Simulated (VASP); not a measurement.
# CdTe: GW band gap, scheme by scheme

CdTe, F-43m (no. 216), 2 atoms in the cell. PBE, GW; PAW potentials Te_GW, Cd_GW (PBE set).

| GW scheme | Iterations | Frequency points | Quasiparticle gap on the mesh (eV) | Gap of the starting point on the mesh (eV) | Quasiparticle gap at the zone centre (eV) | Starting gap at the zone centre (eV) | Correction of the gap between the band edges on the mesh (eV) | Time (s) |
|---|---|---|---|---|---|---|---|---|
| G0W0 low-scaling | 1 | 12 | 1.57 | 0.85 | 1.57 | 0.85 | 0.71 | 604 |
| G0W0 | 1 | 48 | 1.61 | 0.85 | 1.61 | 0.85 | 0.76 | 55 |
| evGW | 4 | 48 | 1.88 | 0.85 | 1.88 | 0.85 | 1.03 | 182 |
| QSGW | 5 | 48 | 2.28 | 0.85 | 2.28 | 0.85 | 1.43 | 395 |

Limits: spin-orbit coupling is left out, which can change the gap by several tenths of an eV or more with Te; row 4: the gap still moves by 0.03 eV in the last iteration.

## Input of the first row

INCAR.step1:
```
ALGO     = Normal         # electronic algorithm
EDIFF    = 1E-8           # SCF threshold, eV
ENCUT    = 300            # plane-wave cutoff, eV
GGA      = PE             # functional
ISMEAR   = 0              # smearing method
KPAR     = 4            
LASPH    = True           # aspherical terms in the spheres
LCHARG   = False          # write CHGCAR
LREAL    = False          # projectors in reciprocal space
LWAVE    = True           # write WAVECAR
NELM     = 150            # most SCF steps
PREC     = Accurate       # precision mode
SIGMA    = 0.05           # smearing width, eV
```

INCAR.step2, as INCAR.step1 but for:
```
- ALGO = Normal
- NELM = 150
+ ALGO = Exact
+ ISTART = 1
+ LOPTICS = True
+ NBANDS = 228
+ NELM = 1
```

INCAR.step3:
```
ALGO     = G0W0R          # electronic algorithm
ENCUT    = 300            # plane-wave cutoff, eV
ENCUTGW  = 130            # cutoff of the response function
GGA      = PE             # functional
ISMEAR   = 0              # smearing method
ISTART   = 1            
LASPH    = True           # aspherical terms in the spheres
LCHARG   = False          # write CHGCAR
LFOCKSTD = True         
LREAL    = False          # projectors in reciprocal space
LWAVE    = False          # write WAVECAR
MAXMEM   = 1800         
NBANDS   = 228            # bands
NBANDSGW = 13           
NOMEGA   = 12             # frequency points
PREC     = Accurate       # precision mode
PRECFOCK = Fast         
SIGMA    = 0.05           # smearing width, eV
```

KPOINTS:
```
k-points
0
Gamma
  4 4 4
```

POSCAR:
```
CdTe
1.0
    0.0000000000      3.2050000000      3.2050000000
    3.2050000000      0.0000000000      3.2050000000
    3.2050000000      3.2050000000      0.0000000000
Te Cd
1 1
Direct
    0.7500000000      0.7500000000      0.7500000000
    0.0000000000      0.0000000000      0.0000000000
```

Commands (each step's output is kept before the next begins):
```
cat potpaw_PBE.64/Te_GW/POTCAR potpaw_PBE.64/Cd_GW/POTCAR > POTCAR
cp INCAR.step1 INCAR
mpirun -np 4 vasp_std > vasp.out
cp INCAR.step2 INCAR
mpirun -np 4 vasp_std > vasp.out
cp INCAR.step3 INCAR
mpirun -np 4 vasp_std > vasp.out
```

Changes of the last row against the first:
```
(step 3)
- ALGO = G0W0R
- NBANDSGW = 13
- NOMEGA = 12
- MAXMEM = 1800
- LFOCKSTD = True
+ ALGO = QPGW
+ NBANDSGW = 19
+ NOMEGA = 48
+ NELMGW = 5
+ LOPTICS = True
+ LPEAD = True
+ KPAR = 4
```

VASP 6.6.1 took 604 s on 4 cores (Intel Xeon 6975P-C (Granite Rapids)), a shared host.
